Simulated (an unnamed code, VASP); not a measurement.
# Al17H48 (start site: Al_i (6-fold void)) in two plane-wave programs

Wanted: the spread between two codes on one cell, functional and k mesh. The cell is taken from a series of runs on this material, whose earlier steps may have relaxed, scaled, displaced or heated it; both programs get it as it stands.

Program: the unnamed code. Level of theory: plane waves, with VASP 6.6.1 beside it; PBEsol. Results are calculated unless marked as measured.

## 1. The starting structure

The cell holds 65 atoms: 17 Al and 48 H. Cell: a = 9.021 Å, b = 9.021 Å, c = 9.021 Å, α = 90.0°, β = 90.0°, γ = 90.0°. It derives from AlH3 (AlH3 (Fd-3m)). Nearest the centre at fractional (0.930, 0.930, 0.930): Al17 at 0.52 Å, H40 at 2.13 Å, H31 at 2.13 Å, H22 at 2.14 Å, H61 at 2.21 Å, H53 at 2.21 Å, H45 at 2.23 Å, Al12 at 3.06 Å.

As a file:

```xyz
65
Lattice="9.0210 0.0000 0.0000 0.0000 9.0210 0.0000 0.0000 0.0000 9.0210" Properties=species:S:1:pos:R:3 pbc="T T T"
Al    1.1921    3.3883    7.9140
Al    1.1890    7.9184    3.3849
Al    5.6263    3.3851    3.3791
Al    5.4056    7.8774    7.8754
Al    3.3896    1.1891    7.9133
Al    3.3865    5.6260    3.3803
Al    7.9185    1.1871    3.3858
Al    7.8794    5.4063    7.8767
Al    3.3861    3.3845    5.6199
Al    3.3845    7.9189    1.1837
Al    7.9198    3.3834    1.1832
Al    7.8912    7.8888    5.4183
Al    1.1678    1.1675    5.6726
Al    1.1690    5.6770    1.1689
Al    5.6764    1.1665    1.1680
Al    5.5920    5.5904    5.5841
Al    8.0762    8.0801    8.1077
H     9.0198    9.0195    2.8236
H     0.0773    4.5326    7.1686
H     4.5355    0.0780    7.1677
H     4.5180    4.5177    2.7246
H     8.9617    8.9603    6.4085
H     8.9758    4.6147    1.7423
H     4.6143    8.9754    1.7448
H     4.5038    4.5016    6.3076
H     0.0028    2.8282    9.0162
H     0.0769    7.1731    4.5299
H     4.5186    2.7297    4.5117
H     4.5249    7.1708    0.0691
H     8.9815    1.7533    4.6068
H     8.9441    6.4176    8.9599
H     4.6194    1.7459    8.9724
H     4.5065    6.3164    4.4945
H     2.8297    0.0016    9.0162
H     2.7317    4.5184    4.5128
H     7.1750    0.0770    4.5330
H     7.1695    4.5232    0.0674
H     1.7530    8.9815    4.6065
H     1.7470    4.6179    8.9740
H     6.4182    8.9448    8.9585
H     6.3177    4.5057    4.4932
H     2.2949    2.2930    8.6256
H     2.2689    6.7706    4.0257
H     6.7704    2.2678    4.0258
H     6.8112    6.8123    8.4459
H     2.2601    2.2602    4.9689
H     2.2269    6.8449    0.4758
H     6.8460    2.2245    0.4764
H     6.7464    6.7485    4.9927
H     2.2680    4.0324    6.7646
H     2.2894    8.6293    2.2861
H     6.7690    4.0282    2.2575
H     6.8250    8.4510    6.8299
H     2.2351    0.4809    6.8368
H     2.2598    4.9692    2.2568
H     6.8401    0.4775    2.2334
H     6.7415    4.9757    6.7350
H     4.0330    2.2671    6.7650
H     4.0285    6.7688    2.2583
H     8.6296    2.2892    2.2876
H     8.4514    6.8263    6.8305
H     0.4813    2.2349    6.8371
H     0.4777    6.8406    2.2329
H     4.9701    2.2593    2.2555
H     4.9746    6.7378    6.7361
```

## 2. The unnamed code: single point, PBEsol, pair 1

The unnamed code runs on its default PAW (the set named soft_2) files.

A single point takes one fixed geometry, so differences don't come from the geometry; what else differs is listed under the comparison.

Input file input.yaml:

```yaml
crystal:
  checkpoint: "../qp2_M1.relax.run"
  host: checkpoint
basis:
  ecutwfc: 420
  xc_grid: 2
hamiltonian:
  xc: pbesol
kpoints:
  mp_grid: { grid: [2, 2, 2], shift: [0.5, 0.5, 0.5] }
scf:
  occupations: { method: fermi_dirac, width: 0.01 }
  max_iter: 60
output:
  forces: true
  eigenvalues: true
  charged_corrections: { defect_position: [0.93009, 0.93009, 0.93009] }
checkpoint:
  read: "../qp2_M1.relax.run"
  write: "../qp2_M1.point_neutral.run"
  compress: false
  write_wavefunctions: false
  write_every: 100000
magnetization:
  spin_polarized: true
  initial_magnetization: 1
  spin_locking: { lock_magnetization: hard }
```

On the command line:

```console
$ dft run input.yaml --threads 4 --pin off --max-ram 7536MiB --backend cpu --events-out ev --progress --plain --runs-dir out
```

Numbers of over 12 decimals in the logs are rounded to 6 here.

The log of the run:

```text
checkpoint.read: neither the saved density nor the saved orbitals are used: the state is of another total charge, and does not settle where this run's electrons and spins go. The run starts from its atoms. Which states do: the manual's quickstart, A charge series.
crystal.checkpoint: the structure is that of <dir>, a `relax` run, at its step 6: its result, under pbesol at a charge of 2 e; 65 atoms read, 0 with a starting moment; this deck's charge is 0 e; no density is read with it (checkpoint.read); crystal.structure_sha256 for this input is
Engine: dft, aarch64-unknown-linux-gnu
Pseudopotentials: kind: paw
Pseudopotential: Al, paw, valence charge 3, recommended cutoff 420 eV (normal), Al.paw
Pseudopotential: H, paw, valence charge 1, recommended cutoff 420 eV (normal), H.paw
Functional definition: PBEsol
  exchange = pbesol_x
  correlation = pbesol_c
Crystal: 65 atoms, lattice volume = 734.122 Å³
Basis set: ecut = 420 eV, 14363 PW (Γ), exchange–correlation on 128×128×128 points (8 copies of the dense FFT grid, shifted against one another)
Bands: 115, of which v1, the nominal top of the filled ones, is band 50 counted from 1 (49 counted from 0)
Symmetry: 1 space group operations
Space group: P1 (ITA 1), of the structure as read, at distance tolerance 9.0e-5 Å
Magnetic group: BNS 1.1 (UNI 1), of the structure as read, at distance tolerance 9.0e-5 Å
k-points: 4 of 8 (time reversal used)
Non-local potential: Al, projectors of the file, l = 0: 2, l = 1: 2, l = 2: 1
Non-local potential: H, projectors of the file, l = 0: 2, l = 1: 1
PAW form: soft (Blöchl's): semilocal exchange-correlation on the pseudo side does not see the compensation charge
PAW frozen core: Al, regenerated for the run's functional, and the local potential with it (the file was generated under x = pbe(κ = 0.804, μ = 0.219515), c = pbe(β = 0.066725))
PAW one-centre angular grid: Al, 110 points (default); XC on 64 Gauss nodes
PAW one-centre angular grid: H, 110 points (default); XC on 64 Gauss nodes
Initial density: superposition of atomic densities (chi_scale 0.1, normalization cell, long waves kept (reshape's long-wave potential 0.03 eV rms))
Starting moments: Σ|m| = 1 μB on 65 of 65 sites
Initial wavefunctions: pseudopotential atomic-orbital guess
Functional: x = pbesol(κ = 0.804, μ = 0.123457), c = pbesol(β = 0.046)
SCF iter   1: F=—  HF=-9675.853190 eV  |F-HF|=—  |Δ(HF+E_count)|=         —  Δρ=3.72e-2 (↑3.61e-2 ↓3.72e-2)  dr2=3.36e1  dr2_m=8.02e-3  M=1.000 μB ∫|m|=1.000 μB  β_m=0.30  ethr=3.10e-3  ⟨swp⟩=6.0  Hψ=4648  notcnv=0  defer=252
preconditioner: auto → Resta (q_TF=auto, 1.954 Å⁻¹)  ε∞=2.5  [insulator: Δε(μ)=0.029 eV  Ē_g=11.069 eV  σ=0.010 eV  W_gap=0.52  n_scr=80 (ndim 8)  ℏωp=13.6 eV  f_vac=0.007  D(μ)=23.72/eV (n_scr^D=178)  ε∞_Penn≈2.5]
spin=Collinear: Resta preconditioning applied to the charge; magnetization (m = ρ↑ − ρ↓) channel mixes plain (no charge-response kernel on spin).
SCF iter   2: F=—  HF=-9669.660375 eV  |F-HF|=—  |Δ(HF+E_count)|=    6.19e0  Δρ=2.52e-2 (↑2.43e-2 ↓2.52e-2)  dr2=1.62e1  dr2_m=3.83e-3  M=1.000 μB ∫|m|=1.001 μB  β_m=0.63  ethr=3.10e-3  ⟨swp⟩=3.0  Hψ=1483  notcnv=0  defer=447
SCF iter   3: F=—  HF=-9663.750005 eV  |F-HF|=—  |Δ(HF+E_count)|=    5.91e0  Δρ=2.14e-3 (↑2.14e-3 ↓2.01e-3)  dr2=1.63e-1  dr2_m=2.87e-4  M=1.000 μB ∫|m|=1.009 μB  β_m=0.81  ethr=3.10e-3  ⟨swp⟩=2.0  Hψ=896  notcnv=0  defer=447
SCF iter   4: F=—  HF=-9663.855115 eV  |F-HF|=—  |Δ(HF+E_count)|=   1.05e-1  Δρ=6.42e-4 (↑6.42e-4 ↓5.19e-4)  dr2=4.17e-2  dr2_m=1.57e-4  M=1.000 μB ∫|m|=1.015 μB  β_m=0.82  ethr=1.65e-4  ⟨swp⟩=3.0  Hψ=1448  notcnv=0  defer=472
SCF iter   5: F=—  HF=-9663.879153 eV  |F-HF|=—  |Δ(HF+E_count)|=   2.40e-2  Δρ=2.04e-4 (↑2.04e-4 ↓1.69e-4)  dr2=4.09e-3  dr2_m=1.62e-5  M=1.000 μB ∫|m|=1.018 μB  β_m=0.85  ethr=4.21e-5  ⟨swp⟩=3.0  Hψ=793  notcnv=0  defer=472
SCF iter   6: F=—  HF=-9663.885359 eV  |F-HF|=—  |Δ(HF+E_count)|=   6.21e-3  Δρ=7.44e-5 (↑7.44e-5 ↓5.79e-5)  dr2=2.66e-4  dr2_m=2.99e-6  M=1.000 μB ∫|m|=1.018 μB  β_m=0.93  ethr=4.13e-6  ⟨swp⟩=3.0  Hψ=806  notcnv=0  defer=472
SCF iter   7: F=—  HF=-9663.886358 eV  |F-HF|=—  |Δ(HF+E_count)|=   9.99e-4  Δρ=6.00e-5 (↑6.00e-5 ↓2.58e-5)  dr2=2.45e-4  dr2_m=4.14e-6  M=1.000 μB ∫|m|=1.018 μB  β_m=0.73  ethr=2.68e-7  ⟨swp⟩=2.5  Hψ=903  notcnv=0  defer=472
SCF iter   8: F=—  HF=-9663.886379 eV  |F-HF|=—  |Δ(HF+E_count)|=   2.09e-5  Δρ=7.70e-6 (↑7.70e-6 ↓6.56e-6)  dr2=2.29e-6  dr2_m=3.44e-8  M=1.000 μB ∫|m|=1.018 μB  β_m=0.86  ethr=2.48e-7  ⟨swp⟩=2.1  Hψ=644  notcnv=0  defer=472
SCF iter   9: F=—  HF=-9663.886590 eV  |F-HF|=—  |Δ(HF+E_count)|=   2.11e-4  Δρ=2.95e-6 (↑2.95e-6 ↓2.09e-6)  dr2=5.71e-7  dr2_m=6.89e-9  M=1.000 μB ∫|m|=1.018 μB  β_m=0.81  ethr=2.32e-9  ⟨swp⟩=2.5  Hψ=1348  notcnv=0  defer=472
[...]
Free energy (F): -9663.886591 eV
Harris-Foulkes:  -9663.886591 eV  (|F-HF|=1.30e-9)
Internal energy: -9663.878700 eV  (E = F + TS)
E sigma→0 (E₀):  -9663.882646 eV
Entropy (-TS):   -0.007891 eV (-0.121 meV/atom)
Fermi energy:    3.304812 (↑ 3.304843, ↓ 2.561675) eV
--- Per-component energies (eV) ---
  E_band       = -367.233514
  E_kinetic    = 1069.867032
  E_local      = -1579.842119  (includes V_loc(G=0)·N_el)
  E_nonlocal   = 241.062871
  E_hartree    = 522.170104
  E_xc         = -1095.718721
  E_vxc        = -1050.458444  (∫ρ·V_xc dr)
  E_paw        = -7754.607760  (= ΣΔE_a)
  E_vpaw       = -92.143707  (= ΣTr[D̂ρ^β])
  E_aug_tail   = -0.059441  (compensation charges beyond the density's cutoff)
  E_ewald      = -1067.076031
  E_core_change = 0.325363  (= ΣΔE_core)
  E_smearing   = -0.007891  (= −TS)
  E_closure    = 0.000000  (closes the sum)
  Σ components = -9663.886591   (vs F -9663.886591, Δ=0.00e0)
--- Forces (eV/Å), atoms counted from 1 ---
  atom   1  Al    -0.27163834    -0.01512294     0.04537870
  atom   2  Al    -0.26452574     0.04695175    -0.02311829
  atom   3  Al     0.19345322    -0.01157251    -0.01897220
  atom   4  Al     0.60355515     0.25353267     0.25438791
  atom   5  Al    -0.01726848    -0.25531788     0.04620541
  atom   6  Al    -0.01524695     0.18849424    -0.02177122
  atom   7  Al     0.04605718    -0.25136783    -0.02597807
  atom   8  Al     0.25342803     0.60287625     0.25467735
  atom   9  Al    -0.01767086    -0.01534116     0.18414912
  atom  10  Al    -0.01665937     0.04344272    -0.25644389
  atom  11  Al     0.03928158    -0.01800013    -0.25440464
  atom  12  Al     0.22722451     0.23205811     0.60635267
  atom  13  Al    -0.52894050    -0.52240965     0.31229333
  atom  14  Al    -0.55497412     0.33007973    -0.54687492
  atom  15  Al     0.33925808    -0.54051395    -0.54065041
  atom  16  Al     0.20400544     0.20047195     0.18853097
  atom  17  H      0.03787971     0.03387245     0.00662751
  atom  18  H      0.09781248    -0.23512325    -0.06260451
  atom  19  H     -0.23736549     0.09214111    -0.06412278
  atom  20  H     -0.02247455    -0.02399648    -0.00290724
  atom  21  H      0.21236560     0.21316039    -0.60831640
  atom  22  H     -0.03485820    -0.14553912     0.10762778
  atom  23  H     -0.14526117    -0.03561744     0.10491018
  atom  24  H     -0.04361108    -0.04430556    -0.06817465
[...]
atom  58  H      0.00436181    -0.11686801     0.11284423
  atom  59  H      0.03086759     0.02347230     0.02763040
  atom  60  H     -0.06886472    -0.19191503    -0.19187471
  atom  61  H      0.09635625     0.07037492     0.00217062
  atom  62  H      0.09831864    -0.00166936     0.07226451
  atom  63  H     -0.02343215     0.04663377     0.04554769
  atom  64  H     -0.11687925    -0.14093499    -0.14204045
  atom  65  Al     1.02454061     1.01442703     1.00307863
  max |Σ_I F_I| component: 1.07e-5 eV/Å
--- Band table (eV; the first three rows and the last of 8) ---
  k-point 0 ↑: bands = [... 46 lower, -0.4412, -0.4401, 1.6414, 3.2900, 3.2933, 3.4476, 3.6647, 3.6689, ... 61 higher]
  k-point 1 ↑: bands = [... 46 lower, -0.4843, -0.4588, 1.7164, 3.2887, 3.3339, 3.3848, 3.6024, 3.6501, ... 61 higher]
  k-point 2 ↑: bands = [... 46 lower, -0.4849, -0.4584, 1.7184, 3.2948, 3.3377, 3.3815, 3.5949, 3.6485, ... 61 higher]
  k-point 3 ↓: bands = [... 46 lower, -0.4613, -0.4348, 1.7506, 3.3871, 3.4133, 3.4242, 3.6661, 3.7323, ... 61 higher]
```

The job ended after 48 s (4 threads of Arm Neoverse V1, shared host; peak memory 2 GiB).

## 3. VASP: single point, PBEsol, pair 1

The same cell, functional, mesh and smearing now go to VASP, with its own data sets.

Lines of VASP's logs that name or quote its potential files are left out.

Input file INCAR:

```
SYSTEM = Al17H48
PREC = Accurate
ENCUT = 400
EDIFF = 1E-06
NELM = 200
ISMEAR = -1
SIGMA = 0.01
LREAL = Auto
ALGO = Normal
GGA = PS
NBANDS = 96
ISPIN = 2
MAGMOM = 0.01 0.01 0 0.01 0.01 0 0.01 0.01 0 0.01 0.01 0.01 0.01 0.01 0.01 0.01 0 0 0 0 0 0 0 0 0 0 0 0 0 0 0 0 0 0 0 0 0 0 0 0 0 0 0 0 0.01 0 0 0 0 0 0 0 0.01 0 0 0 0 0 0 0 0.01 0 0 0 0
LORBIT = 11
LWAVE = .FALSE.
LCHARG = .FALSE.
ISIF = 2
ISYM = 0
NUPDOWN = 1
LASPH = .TRUE.
GGA_COMPAT = .FALSE.
KPAR = 4
```

Input file POSCAR:

```
Al17H48
1.0
    9.0210275710      0.0000000000      0.0000000000
    0.0000000000      9.0210275710      0.0000000000
    0.0000000000      0.0000000000      9.0210275710
Al H
17 48
Direct
    0.1321421573      0.3756003612      0.8772804721
    0.1318051666      0.8777767466      0.3752222796
    0.6236830712      0.3752506224      0.3745853088
    0.5992246308      0.8732248243      0.8730089419
    0.3757481120      0.1318146745      0.8772055331
    0.3753978393      0.6236555069      0.3747092457
    0.8777823873      0.1315910904      0.3753184381
    0.8734519518      0.5992981048      0.8731534835
    0.3753591762      0.3751809014      0.6229798704
    0.3751806113      0.8778262885      0.1312197450
    0.8779241389      0.3750600015      0.1311590494
    0.8747612362      0.8744934350      0.6006354356
    0.1294583584      0.1294163731      0.6288200314
    0.1295836271      0.6293126377      0.1295802376
    0.6292407030      0.1293119777      0.1294710003
    0.6198855326      0.6197066378      0.6190075984
    0.8952672630      0.8956974690      0.8987587809
    0.9998667399      0.9998269657      0.3129999964
    0.0085734450      0.5024451851      0.7946600065
    0.5027714404      0.0086429884      0.7945514968
    0.5008349547      0.5008002339      0.3020224779
    0.9934229788      0.9932665914      0.7103984904
    0.9949830256      0.5115486002      0.1931412168
    0.5115049888      0.9949426104      0.1934145555
    0.4992577696      0.4990155851      0.6992141994
    0.0003100654      0.3135093491      0.9994614557
    0.0085247368      0.7951568101      0.5021516908
    0.5008977974      0.3025962133      0.5001315550
    0.5015979859      0.7948982411      0.0076629112
    0.9956134022      0.1943564935      0.5106707857
    0.9914756840      0.7114060258      0.9932227300
    0.5120696824      0.1935422529      0.9946060478
    0.4995546404      0.7001829010      0.4982197737
    0.3136767828      0.0001783737      0.9994625476
    0.3028186995      0.5008701987      0.5002571913
    0.7953634226      0.0085376563      0.5024936962
    0.7947493898      0.5014103027      0.0074697014
    0.1943197110      0.9956173820      0.5106406363
    0.1936548074      0.5119055729      0.9947829857
    0.7114659050      0.9915543309      0.9930714222
    0.7003333671      0.4994701083      0.4980766008
    0.2543894579      0.2541820624      0.9561625157
    0.2515123057      0.7505354919      0.4462589939
    0.7505077715      0.2513940703      0.4462687768
    0.7550404136      0.7551526912      0.9362431123
    0.2505402688      0.2505499579      0.5508184233
    0.2468546142      0.7587707885      0.0527407390
    0.7588911999      0.2465896442      0.0528049703
    0.7478520881      0.7480863163      0.5534492975
    0.2514123412      0.4470049234      0.7498720334
    0.2537843947      0.9565797711      0.2534243722
    0.7503580899      0.4465396354      0.2502469048
    0.7565638146      0.9368160132      0.7571080281
    0.2477698579      0.0533041891      0.7578760089
    0.2504988597      0.5508464673      0.2501666914
    0.7582378067      0.0529330066      0.2475723128
    0.7473126385      0.5515703833      0.7465912222
    0.4470662847      0.2513138658      0.7499163167
    0.4465650437      0.7503356612      0.2503327207
    0.9566059381      0.2537613040      0.2535859175
    0.9368605069      0.7567133481      0.7571748678
    0.0533494934      0.2477403003      0.7579085466
    0.0529564468      0.7582955696      0.2475163055
    0.5509504440      0.2504469795      0.2500279067
    0.5514474447      0.7469024851      0.7467151472
```

Input file KPOINTS:

```
Points of the shifted mesh
8
Reciprocal
 0.2500000000  0.2500000000  0.2500000000 1
 0.2500000000  0.2500000000  0.7500000000 1
 0.2500000000  0.7500000000  0.2500000000 1
 0.2500000000  0.7500000000  0.7500000000 1
 0.7500000000  0.2500000000  0.2500000000 1
 0.7500000000  0.2500000000  0.7500000000 1
 0.7500000000  0.7500000000  0.2500000000 1
 0.7500000000  0.7500000000  0.7500000000 1
```

Potentials, in the order of the species: Al and H (PBE family, release 64).

On the command line:

```console
$ mpirun -np 8 vasp_std
```

The log of the run:

```text
[banner, memory and clock lines left out]
running    8 mpi-ranks, on    1 nodes
[...]
|                                                                             |
|           W    W    AA    RRRRR   N    N  II  N    N   GGGG   !!!           |
|           W    W   A  A   R    R  NN   N  II  NN   N  G    G  !!!           |
|           W    W  A    A  R    R  N N  N  II  N N  N  G       !!!           |
|           W WW W  AAAAAA  RRRRR   N  N N  II  N  N N  G  GGG   !            |
|           WW  WW  A    A  R   R   N   NN  II  N   NN  G    G                |
|           W    W  A    A  R    R  N    N  II  N    N   GGGG   !!!           |
|                                                                             |
|     For optimal performance we recommend to set                             |
|       NCORE = 2 up to number-of-cores-per-socket                            |
|     NCORE specifies how many cores store one orbital (NPAR=cpu/NCORE).      |
|     This setting can greatly improve the performance of VASP for DFT.       |
[...]
|                                                                             |
|     You enforced a specific xc type in the INCAR file but a different       |
|     [... a line on the potential file left out ...]
|     I HOPE YOU KNOW WHAT YOU ARE DOING!                                     |
|                                                                             |

 LDA part: xc-table for (Slater+PW92), standard interpolation
 POSCAR, INCAR and KPOINTS ok, starting setup
[...]
entering main loop
       N       E                     dE             d eps       ncg     rms          rms(c)
DAV:   1     0.937952228960E+02    0.93795E+02   -0.29346E+04  3072   0.658E+02
DAV:   2    -0.213298810578E+03   -0.30709E+03   -0.29139E+03  3728   0.130E+02
DAV:   3    -0.234914417611E+03   -0.21616E+02   -0.21421E+02  3936   0.341E+01
DAV:   4    -0.235311605663E+03   -0.39719E+00   -0.39667E+00  3992   0.497E+00
[...]
DAV:  16    -0.223162044386E+03   -0.50541E-05   -0.43462E-06  3528   0.510E-03    0.267E-03
DAV:  17    -0.223162045480E+03   -0.10940E-05   -0.63336E-07  2608   0.220E-03    0.142E-03
DAV:  18    -0.223162046073E+03   -0.59312E-06   -0.59365E-07  2648   0.208E-03
   1 F= -.22316205E+03 E0= -.22315810E+03  d E =-.788587E-02  mag=     1.0000
```

OUTCAR, selected parts (step 3):

```text
  FREE ENERGIE OF THE ION-ELECTRON SYSTEM (eV)
  ---------------------------------------------------
  free  energy   TOTEN  =      -223.1620460730 eV

  energy  without entropy=     -223.1541602056  energy(sigma->0) =     -223.15810314

 magnetization (x)
# of ion       s       p       d       tot
------------------------------------------
    1        0.011   0.006   0.000   0.017
    2        0.012   0.007   0.000   0.019
    3        0.008   0.005   0.000   0.013
    4        0.017   0.013   0.000   0.030
    5        0.011   0.006   0.000   0.018
    6        0.008   0.005   0.000   0.013
    7        0.012   0.007   0.000   0.019
    8        0.017   0.013   0.000   0.030
    9        0.007   0.005   0.000   0.012
   10        0.012   0.007   0.000   0.019
   11        0.012   0.007   0.000   0.019
   12        0.018   0.013   0.000   0.031
   13        0.017   0.007   0.000   0.023
[...]
--------------------------------------------------
tot          0.212   0.153   0.000   0.366
```

The run ends at a pressure of 0.83 GPa, with forces up to 1.8 eV/Å.

## 4. Comparison

Known differences besides the potentials themselves: VASP starts from the moments at which the unnamed code ended; the cutoff is 420 eV in the unnamed code and 400 eV in VASP (PREC = Accurate, projectors in real space); the unnamed code makes its cores anew for this functional, VASP keeps those of its PBE data sets. Total energies have different zeros and are not compared.

Both answers:

| quantity | unnamed code | VASP | difference |
| --- | --- | --- | --- |
| total moment, fixed by the input (μB) | 1.00 | 1.00 | 0.00 |

Forces on 10 of the 65 atoms, those with the largest forces and the largest differences (eV/Å; atoms numbered as in POSCAR):

| atom | unnamed code x, y, z | VASP x, y, z |
| --- | --- | --- |
| Al4 | 0.604, 0.254, 0.254 | 0.608, 0.253, 0.254 |
| Al13 | -0.529, -0.522, 0.312 | -0.530, -0.524, 0.313 |
| Al14 | -0.555, 0.330, -0.547 | -0.557, 0.331, -0.549 |
| Al15 | 0.339, -0.541, -0.541 | 0.340, -0.542, -0.542 |
| Al17 | 1.025, 1.014, 1.003 | 1.023, 1.014, 1.004 |
| H31 | 0.224, -0.653, 0.203 | 0.227, -0.651, 0.206 |
| H40 | -0.657, 0.218, 0.204 | -0.654, 0.220, 0.206 |
| H48 | 0.000, 0.075, 0.094 | 0.000, 0.074, 0.088 |
| H56 | -0.001, 0.094, 0.073 | -0.001, 0.088, 0.073 |
| H63 | 0.098, -0.002, 0.072 | 0.092, -0.002, 0.072 |

The forces differ by 2.7 meV/Å r.m.s., which is 1.2 % of the r.m.s. force of 0.227 eV/Å (both taken over all components).

(Continued in part 2 of 2.)

[Lines on the potential files, build, host, timing and source positions are cut from VASP's logs without a mark.]

[Logs are printed without paths, hosts, clocks, repeated set-up lines and the standing remarks that a program may print on its own settings, such as how far it seeks lower states.]

[Hosts, paths, dates, database ids (printed as entryN), source tags and the programs' standing remarks are cut or masked in the printed files.]

[VASP runs that did not converge can be left out without a line of their own.]
